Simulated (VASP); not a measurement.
# VW (Cmmm) in VASP: single point with PBEsol

Aim: the single point of VW with PBEsol.

Program: VASP 6.6.1. These are calculated values, not measurements. Logs are shortened: lines on timing, memory, paths and dates and some standing lists are left out, and cuts for length are marked.

### Step 1. The cell of the first run

It takes space group Cmmm (No. 65, orthorhombic). The conventional cell has a = 3.090 Å, b = 4.439 Å, c = 4.271 Å, α = 90.00°, β = 90.00°, γ = 90.00°. V (site symmetry mmm) has 8 W at 2.64 to 3.08 Å and 6 V at 2.70 to 3.09 Å within 3.5 Å. Within 3.5 Å of W (site symmetry mmm) lie 8 V at 2.64 to 3.08 Å and 6 W at 2.70 to 3.09 Å.

### Step 2. Single point, PBEsol

File INCAR:

```
  PREC = Accurate
  ENCUT = 500
  EDIFF = 1E-6
  ISMEAR = -1
  SIGMA = 0.15
  LREAL = False
  LASPH = True
  NELM = 120
  ALGO = Normal
  ISIF = 2
  LWAVE = False
  LCHARG = False
  GGA = PS
  NBANDS = 35
  GGA_COMPAT = False
```

File KPOINTS:

```
Automatic mesh
0
Gamma
  13 13 4
```

File POSCAR:

```
VW
1.0
    1.5450450000     -2.2194220000      0.0000000000
    1.5450450000      2.2194220000      0.0000000000
    0.0000000000      0.0000000000      8.5428080000
V W
2 2
Direct
    0.0000000000      0.0000000000      0.0000000000
    0.0000000000      0.0000000000      0.5000000000
    0.5000000000      0.5000000000      0.2500000000
    0.5000000000      0.5000000000      0.7500000000
```

Potentials or basis: VASP PAW PBE potentials, release 64 (V_sv, W_sv).

Started as:

```
$ cat potpaw_PBE.64/V_sv/POTCAR potpaw_PBE.64/W_sv/POTCAR > POTCAR
$ mpirun -np 1 vasp_std > vasp.out
```

OUTCAR:

```text
PREC = Accurate
   ENCUT = 500
   EDIFF = 1E-6
   ISMEAR = -1
   LREAL = False
   LASPH = True
   NELM = 120
   ISIF = 2
   GGA = PS

 ion  position               nearest neighbor table
   1  0.000  0.000  0.000-   3 2.64   4 2.64   3 2.64   4 2.64   3 3.08   4 3.08   3 3.08   4 3.08

   2  0.000  0.000  0.500-   3 2.64   4 2.64   3 2.64   4 2.64   3 3.08   4 3.08   3 3.08   4 3.08

   3  0.500  0.500  0.250-   1 2.64   2 2.64   1 2.64   2 2.64   1 3.08   2 3.08   1 3.08   2 3.08
[... 10 lines left out ...]
 A1 = (   1.5450450000,  -2.2194220000,   0.0000000000)
 A2 = (   1.5450450000,   2.2194220000,   0.0000000000)
 A3 = (   0.0000000000,   0.0000000000,   8.5428080000)

Analysis of symmetry for initial positions (statically):
=====================================================================
 Subroutine PRICEL returns following result:

  LATTYP: Found a base centered orthorhombic cell.
 ALAT       =     3.0900900000
 B/A-ratio  =     1.4364772547
 C/A-ratio  =     1.3822911307

  Lattice vectors:

 A1 = (   1.5450450000,  -2.2194220000,   0.0000000000)
 A2 = (   1.5450450000,   2.2194220000,   0.0000000000)
 A3 = (   0.0000000000,   0.0000000000,   4.2714040000)

   2 primitive cells build up your supercell.

 Routine SETGRP: Setting up the symmetry group for a
 base centered orthorhombic supercell.

 Subroutine GETGRP returns: Found  8 space group operations
 (whereof  8 operations were pure point group operations)
 out of a pool of  8 trial point group operations.

The static configuration has the point symmetry D_2h.

Analysis of symmetry for dynamics (positions and initial velocities):
=====================================================================
 Subroutine PRICEL returns following result:

  LATTYP: Found a base centered orthorhombic cell.
 ALAT       =     3.0900900000
 B/A-ratio  =     1.4364772547
 C/A-ratio  =     1.3822911307

  Lattice vectors:

 A1 = (   1.5450450000,  -2.2194220000,   0.0000000000)
 A2 = (   1.5450450000,   2.2194220000,   0.0000000000)
 A3 = (   0.0000000000,   0.0000000000,   4.2714040000)

   2 primitive cells build up your supercell.

 Routine SETGRP: Setting up the symmetry group for a
 base centered orthorhombic supercell.

[... 97 lines left out ...]
   ICHARG =      2    charge: 1-file 2-atom 10-const
   ISPIN  =      1    spin polarized calculation?
   LNONCOLLINEAR =      F non collinear calculations
   LSORBIT =      F    spin-orbit coupling
   LASPH  =      T    aspherical Exc in radial PAW
   ENCUT  =  500.0 eV  36.75 Ry    6.06 a.u.   4.93  4.93 15.58*2*pi/ulx,y,z
   NELM   =    120;   NELMIN=  2; NELMDL= -5     # of ELM steps
   EDIFF  = 0.1E-05   stopping-criterion for ELM
   LREAL  =      F    real-space projection
   EDIFFG = 0.1E-04   stopping-criterion for IOM
   NSW    =      0    number of steps for IOM
   IBRION =     -1    ionic relax: 0-MD 1-quasi-New 2-CG
   NFREE  =      0    steps in history (QN), initial steepest desc. (CG)
   ISIF   =      2    stress and relaxation
   ISYM   =      2    0-nonsym 1-usesym 2-fastsym
   POTIM  = 0.5000    time-step for ionic-motion
   TEBEG  =    0.0;   TEEND  =   0.0 temperature during run
   PSTRESS=    0.0 pullay stress
   NELECT =      54.0000    total number of electrons
   NUPDOWN=      -1.0000    fix difference up-down
   EMIN   =  10.00;   EMAX   =-10.00  energy-range for DOS
   EFERMI =   0.00;   METHOD = LEGACY
   ISMEAR =    -1;   SIGMA  =   0.15  broadening in eV -4-tet -1-fermi 0-gaus
   EFERMI_NEDOS =   21; number of points for ismear=-14 and -15
   IALGO  =     38    algorithm
   IMIX   =      4    mixing-type and parameters
     AMIX     =   0.40;   BMIX     =  1.00
     AMIX_MAG =   1.60;   BMIX_MAG =  1.00
  volume/ion in A,a.u.               =      14.65        98.84
  Fermi-wavevector in a.u.,A,eV,Ry     =   1.593195  3.010702 34.535253  2.538269
  Thomas-Fermi vector in A             =   2.691462
   LORBIT       =      0    0 simple, 1 ext, 2 COOP (PROOUT), +10 PAW based schemes
   GGA     = PS    functional components
   LHFCALC =     F    Hartree Fock is set to
   AEXX    =    0.0000 exact exchange contribution
   IVDW    =     0    specifies the selected vdW correction
   LEPSILON=     F    determine dielectric tensor
   LRPA    =     F    only Hartree local field effects (RPA)
 non-spin polarized calculation
  energy-cutoff  :      500.00
  volume of cell :       58.59
 maximum number of plane-waves:      1518
   NGX =  9   NGY =  9   NGZ = 31

 number of electron      53.9999963 magnetization

 Free energy of the ion-electron system (eV)
  ---------------------------------------------------
  ext. energy  EPLUGINS =         0.00000000
  ---------------------------------------------------
  free energy    TOTEN  =       -47.26036888 eV

  energy without entropy =      -47.00204541  energy(sigma->0) =      -47.13120714

 E-fermi :  10.2216     XC(G=0): -13.4361

 val. band max:       10.2193548992   @ k =   0.3846   0.1538   0.2500
 cond. band min:      10.2322724153   @ k =  -0.3846   0.3077   0.0000
 fundamental gap:      0.0129175161
 Fermi energy:        10.2216253360

 k-point     1 :       0.0000    0.0000    0.0000
  band No.  band energies     occupation
      1     -63.1589      2.00000
      2     -63.1584      2.00000
      3     -53.3532      2.00000
      4     -53.3513      2.00000
      5     -27.9486      2.00000
      6     -27.4392      2.00000
[... 901 lines left out ...]
     34      13.5977      0.00000
     35      13.6038      0.00000

 [... further k-points ...]

------------------------ aborting loop because EDIFF is reached ----------------------------------------

  FORCE on cell =-STRESS in cart. coord.  units (eV):
  Direction    XX          YY          ZZ          XY          YZ          ZX
  --------------------------------------------------------------------------------------
  -------------------------------------------------------------------------------------
  Total       -1.6490496     -1.7295626     -1.3044774      0.0000000      0.0000000      0.0000000
  in kB      -45.0954418    -47.2971756    -35.6726602      0.0000000      0.0000000      0.0000000
  external PRESSURE =     -42.6884259 kB  Pullay stress =       0.0000000 kB

 VOLUME and BASIS-vectors are now :
 -----------------------------------------------------------------------------
  energy-cutoff  :      500.00
  volume of cell :       58.59
      direct lattice vectors                 reciprocal lattice vectors
     1.545045000 -2.219422000  0.000000000     0.323615170 -0.225283880  0.000000000
     1.545045000  2.219422000  0.000000000     0.323615170  0.225283880  0.000000000
     0.000000000  0.000000000  8.542808000     0.000000000  0.000000000  0.117057530

 POSITION                                       TOTAL-FORCE (eV/Angst)
 -----------------------------------------------------------------------------------
      0.00000      0.00000      0.00000         0.000000      0.000000     -0.000000
      0.00000      0.00000      4.27140        -0.000000      0.000000     -0.000000
      1.54505      0.00000      2.13570         0.000000     -0.000000     -0.000000
      1.54505      0.00000      6.40711         0.000000     -0.000000      0.000000
 -----------------------------------------------------------------------------------
    total drift:                                0.000000      0.000000      0.000000

  FREE ENERGIE OF THE ION-ELECTRON SYSTEM (eV)
  ---------------------------------------------------
  free  energy   TOTEN  =       -47.2603688795 eV

  energy  without entropy=      -47.0020454051  energy(sigma->0) =      -47.13120714
```

stdout:

```text
POSCAR found type information on POSCAR V W
 POSCAR found :  2 types and       4 ions
 scaLAPACK will be used
 -----------------------------------------------------------------------------
|                                                                             |
|                                                                             |
|     You enforced a specific xc type in the INCAR file but a different       |
|     I HOPE YOU KNOW WHAT YOU ARE DOING!                                     |
|                                                                             |
 -----------------------------------------------------------------------------

 LDA part: xc-table for (Slater+PW92), standard interpolation
 POSCAR, INCAR and KPOINTS ok, starting setup
 FFT: planning ... GRIDC
 FFT: planning ... GRID_SOFT
 FFT: planning ... GRID
 WAVECAR not read
 entering main loop
```

Run time: 3.4 min. Hardware: 1 thread of Intel Xeon 8481C, shared host; peak memory 0.35 GiB.

What came out:

```yaml
Free_energy: -47.2604 eV
Pressure: -4.3 GPa
Band_gap_on_the_k_mesh: zero (bands 27 and 28 overlap by 2.42 eV)
```

Caveat: the cell stands under tension; the PAW data sets were made with another functional, which shifts forces and pressure a little; spin-orbit coupling is left out, which moves the levels of the heavy elements.
